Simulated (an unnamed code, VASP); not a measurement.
# SnSb in two plane-wave programs, part 2 of 2

One calculation is typed for both programs; each brings its own data sets. How far apart do they land? The cell is taken from a series of runs on this material, whose earlier steps may have relaxed, scaled, displaced or heated it; both programs get it as it stands.

VASP 6.6.1 and the unnamed code.

So far: The starting structure; VASP: zone-centre phonons, PBEsol.

## (3) the unnamed code: zone-centre phonons, PBEsol

Level of this step: the unnamed code beside VASP: Kohn-Sham DFT, plane waves, PBEsol (unnamed code).

The unnamed code runs on its PAW soft_1 files.

The same cell, functional, mesh and smearing now go to the unnamed code, which takes its cutoff from its data sets.

Contents of input.yaml:

```yaml
crystal:
  lattice:
    - [0.0, 3.043073962, 3.043073962]
    - [3.043073962, 0.0, 3.043073962]
    - [3.043073962, 3.043073962, 0.0]
  atoms:
    - { symbol: Sn, position: [0.0, 0.0, 0.0] }
    - { symbol: Sb, position: [0.5, 0.5, 0.5] }
kpoints:
  mp_grid: { grid: [12, 12, 12] }
hamiltonian:
  xc: pbesol
  pseudopotentials: { kind: paw, paw: { folder: soft_1 }, xc_functional: pbe }
scf:
  occupations: { method: methfessel_paxton, width: 0.2 }
output:
  eigenvalues: true
phonons:
  method: dfpt
```

Run with:

```
dft run input.yaml --threads 4 --pin off --max-ram 10240MiB --backend cpu --events-out ev --progress --plain --runs-dir out
```

Numbers of over 12 decimals in the logs are rounded to 6 here.

Log:

```text
Engine: dft, aarch64-unknown-linux-gnu
Pseudopotentials: kind: paw
Pseudopotential: Sn, paw, valence charge 14, recommended cutoff 420 eV (normal), soft_1/Sn.paw
Pseudopotential: Sb, paw, valence charge 15, recommended cutoff 420 eV (normal), soft_1/Sb.paw
Functional definition: PBEsol
  exchange = pbesol_x
  correlation = pbesol_c
Crystal: 2 atoms, lattice volume = 56.360 Å³
Basis set: ecut = 420 eV, 1067 PW (Γ), exchange–correlation on 60×60×60 points (8 copies of the dense FFT grid, shifted against one another)
Bands: 19, of which v1, the nominal top of the filled ones, is band 15 counted from 1 (14 counted from 0)
Symmetry: 48 space group operations
k-points: 163 of 1728 (irreducible under 8 space group operations, time reversal used)
Non-local potential: Sn, projectors of the file, l = 0: 2, l = 1: 2, l = 2: 2, l = 3: 1
Non-local potential: Sb, projectors of the file, l = 0: 2, l = 1: 2, l = 2: 2, l = 3: 1
PAW form: soft (Blöchl's): semilocal exchange-correlation on the pseudo side does not see the compensation charge
PAW frozen core: Sn, regenerated for the run's functional, and the local potential with it (the file was generated under x = pbe(κ = 0.804, μ = 0.219515), c = pbe(β = 0.066725))
PAW frozen core: Sb, regenerated for the run's functional, and the local potential with it (the file was generated under x = pbe(κ = 0.804, μ = 0.219515), c = pbe(β = 0.066725))
PAW one-centre angular grid: Sn, 590 points (default); XC on 64 Gauss nodes
PAW one-centre angular grid: Sb, 590 points (default); XC on 64 Gauss nodes
Initial density: superposition of atomic densities (chi_scale 0.1, normalization cell, long waves kept (reshape's long-wave potential 0.00 eV rms))
Initial wavefunctions: pseudopotential atomic-orbital guess
Functional: x = pbesol(κ = 0.804, μ = 0.123457), c = pbesol(β = 0.046)
SCF iter   1: F=—  HF=-12358.066663 eV  |F-HF|=—  |Δ(HF+E_count)|=         —  Δρ=1.36e-2  dr2=8.50e-2  ethr=3.10e-3  ⟨swp⟩=5.9  Hψ=15971  notcnv=0
preconditioner: auto → Kerker (q_TF=auto, 2.442 Å⁻¹)  [metal: Δε(μ)=0.046 eV  Ē_g=17.521 eV  σ=0.200 eV  W_gap=0.19  n_scr=14 (ndim 8)  ℏωp=21.6 eV  f_vac=0.000  D(μ)=1.01/eV (n_scr^D=8)]
SCF iter   2: F=—  HF=-12358.058002 eV  |F-HF|=—  |Δ(HF+E_count)|=   8.66e-3  S|Δr|=    0.00e0  Δρ=8.83e-3  dr2=3.51e-2  ethr=2.93e-4  ⟨swp⟩=1.0  Hψ=4411  notcnv=0
SCF iter   3: F=—  HF=-12358.057397 eV  |F-HF|=—  |Δ(HF+E_count)|=   6.05e-4  S|Δr|=    0.00e0  Δρ=1.41e-3  dr2=1.19e-3  ethr=1.21e-4  ⟨swp⟩=2.0  Hψ=5461  notcnv=0
SCF iter   4: F=—  HF=-12358.057580 eV  |F-HF|=—  |Δ(HF+E_count)|=   1.83e-4  S|Δr|=    0.00e0  Δρ=4.12e-4  dr2=1.02e-4  ethr=4.11e-6  ⟨swp⟩=2.9  Hψ=5035  notcnv=0
SCF iter   5: F=—  HF=-12358.057607 eV  |F-HF|=—  |Δ(HF+E_count)|=   2.70e-5  S|Δr|=    0.00e0  Δρ=2.07e-4  dr2=3.33e-5  ethr=3.53e-7  ⟨swp⟩=2.3  Hψ=5064  notcnv=0
SCF iter   6: F=—  HF=-12358.057600 eV  |F-HF|=—  |Δ(HF+E_count)|=   7.18e-6  S|Δr|=    0.00e0  Δρ=6.48e-5  dr2=2.49e-6  ethr=1.15e-7  ⟨swp⟩=2.0  Hψ=4644  notcnv=0
SCF iter   7: F=—  HF=-12358.057595 eV  |F-HF|=—  |Δ(HF+E_count)|=   4.58e-6  S|Δr|=    0.00e0  Δρ=1.12e-5  dr2=5.06e-8  ethr=8.58e-9  ⟨swp⟩=2.0  Hψ=5468  notcnv=0
SCF iter   8: F=—  HF=-12358.057595 eV  |F-HF|=—  |Δ(HF+E_count)|=   3.06e-8  S|Δr|=    0.00e0  Δρ=2.57e-6  dr2=3.54e-9  ethr=1.75e-10  ⟨swp⟩=2.0  Hψ=5479  notcnv=0
SCF iter   9: F=—  HF=-12358.057595 eV  |F-HF|=—  |Δ(HF+E_count)|=  3.09e-11  S|Δr|=    0.00e0  Δρ=3.90e-7  dr2=9.05e-11  ethr=1.22e-11  ⟨swp⟩=2.0  Hψ=5474  notcnv=0
SCF iter  10: F=-12358.057595 eV  HF=-12358.057595 eV  |F-HF|=1.82e-12  |Δ(HF+E_count)|=  4.18e-11  S|Δr|=    0.00e0  Δρ=4.95e-8  dr2=1.12e-12  ethr=1.00e-12  ⟨swp⟩=6.7  Hψ=14347  notcnv=0
SCF 1 converged in 10 iterations: F = -12358.057595 eV  dr2 = 1.12e-12
  greatest PAW one-centre occupation: 0.996 electrons in one spin orbital (limit 2), on the Sb atom at site 1 (counted from 0), in its partial waves of l = 2
DFPT response loops at Γ: preconditioner auto → Kerker (q_TF=auto, 2.442 Å⁻¹) (partly filled bands, converged f_vac=0.000); β = 1.00, the filter's whole step (`scf.mixing.beta` (0.50) is not read by the response loops under this deck's `scf.mixing.preconditioner`; to damp them name `kerker` or `kerker_dos`, under which they read `scf.mixing.beta`, and type it under 1.00, their step now; both keys bind the ground state too); Broyden in place of MSR1
SCF converged after 10 iterations
Stability not checked: this state was not tested for a lower state beside it, because cold or Methfessel-Paxton smearing, or corrected tetrahedra, fill the levels in a way that the test cannot read (fill_not_monotonic; see scf.lower_state_search)
Free energy (F): -12358.057595 eV
Harris-Foulkes:  -12358.057595 eV  (|F-HF|=1.82e-12)
Internal energy: -12358.056864 eV  (E = F + TS)
E sigma→0 (E₀):  -12358.057413 eV
Entropy (-TS):   -0.000732 eV (-0.366 meV/atom)
Fermi energy:    10.413353 eV
--- Per-component energies (eV) ---
  E_band       = -243.494369
  E_kinetic    = 331.566173
  E_local      = -2573.116945  (includes V_loc(G=0)·N_el)
  E_nonlocal   = 538.726978
  E_hartree    = 1156.311832
  E_xc         = -223.095285
  E_vxc        = -171.470423  (∫ρ·V_xc dr)
  E_paw        = -8764.199003  (= ΣΔE_a)
  E_vpaw       = -681.824233  (= ΣTr[D̂ρ^β])
  E_aug_tail   = 0.000423  (compensation charges beyond the density's cutoff)
  E_ewald      = -2824.867731
  E_core_change = 0.616695  (= ΣΔE_core)
  E_smearing   = -0.000732  (= −TS)
  E_closure    = 0.000000  (closes the sum)
  Σ components = -12358.057595   (vs F -12358.057595, Δ=0.00e0)
--- Band table (eV; the first three rows and the last of 163) ---
  k-point 0: bands = [... 11 lower, 8.0989, 9.5909, 9.5909, 9.5909, 15.0146, 15.0146, 15.0146, 15.8080]
  k-point 1: bands = [... 11 lower, 7.4000, 9.6008, 9.6008, 10.1120, 14.5952, 14.5952, 14.6943, 15.6542]
  k-point 2: bands = [... 11 lower, 6.2058, 9.6394, 9.6394, 10.7630, 13.7610, 13.7610, 14.0380, 15.7047]
  k-point 162: bands = [... 11 lower, 3.3359, 6.0130, 6.0130, 11.4216, 12.1696, 16.0382, 16.0382, 18.4097]
--- Phonons (Γ-DFPT): 2 representative perturbations + reference, on 163 of 1728 k-points (Σ response iterations 6) ---
  k mesh reduced under 8 symmetry operations, with k and −k counted as one. Each operation leaves every solved perturbation unchanged. A smaller set is not used because it would not reduce the number of displacements times k-points to solve
  ASR residual: 5.822e-5 → 0.000e0 eV/Å²; symmetrization residual: 2.179e-5 eV/Å²
  ASR residual per site (eV/Å²): 5.82e-5 3.72e-5
  Γ frequencies (cm⁻¹): 0.00 0.00 0.00 79.62 79.62 79.62
  non-analytic LO–TO correction: not included (Born effective charges unavailable; polar crystals: no LO–TO splitting at Γ)
```

The job ended after 9.9 s (4 threads of Arm Neoverse V2, shared host; peak memory 0.77 GiB).

In the SCF lines HF is the Harris–Foulkes energy and dr2 the Hartree energy of the density residual, in eV; the loop may stop once dr2 is under the threshold and the program's other checks hold. Hψ counts applications of the Hamiltonian.

## (4) Side by side

Known differences besides the potentials themselves: the data sets hold 29 valence electrons in the unnamed code (on its PAW soft_1 files) and 19 in VASP; the cutoff is 420 eV in the unnamed code and 500 eV in VASP; the unnamed code makes its cores anew for this functional, VASP keeps those of its PBE data sets. Total energies have different zeros and are not compared.

The two programs side by side:

| quantity | unnamed code | VASP | difference |
| --- | --- | --- | --- |
| optical mode 1 to 3 (cm⁻¹) | 79.6 | 80.0 | -0.49 % |

Modes are paired by rising frequency, not by their patterns, so a pair may set unlike modes beside each other; they are those without the splitting of longitudinal modes.

## (5) Summary of results

- r.m.s. difference of the optical zone-centre modes, each program's sorted by frequency (zone-centre phonons, PBEsol): 0.40 cm⁻¹

**Reading.** The r.m.s. difference of the optical zone-centre modes, each program's sorted by frequency is 0.40 cm⁻¹ (zone-centre phonons, PBEsol). The data sets hold unlike numbers of valence electrons (29 in the unnamed code and 19 in VASP), so part of the differences may come from the potentials. 1 further pair of this series is not shown here. Such differences can come from data sets, numerical settings and the points named under the comparisons, not from the functional's error against experiment.

[Lines on the potential files, build, host, timing and source positions are cut from VASP's logs without a mark.]

[Logs are printed without paths, hosts, clocks, repeated set-up lines and the standing remarks that a program may print on its own settings, such as how far it seeks lower states.]

[Hosts, paths, dates, database ids (printed as entryN), source tags and the programs' standing remarks are cut or masked in the printed files.]

[VASP runs that did not converge can be left out without a line of their own.]
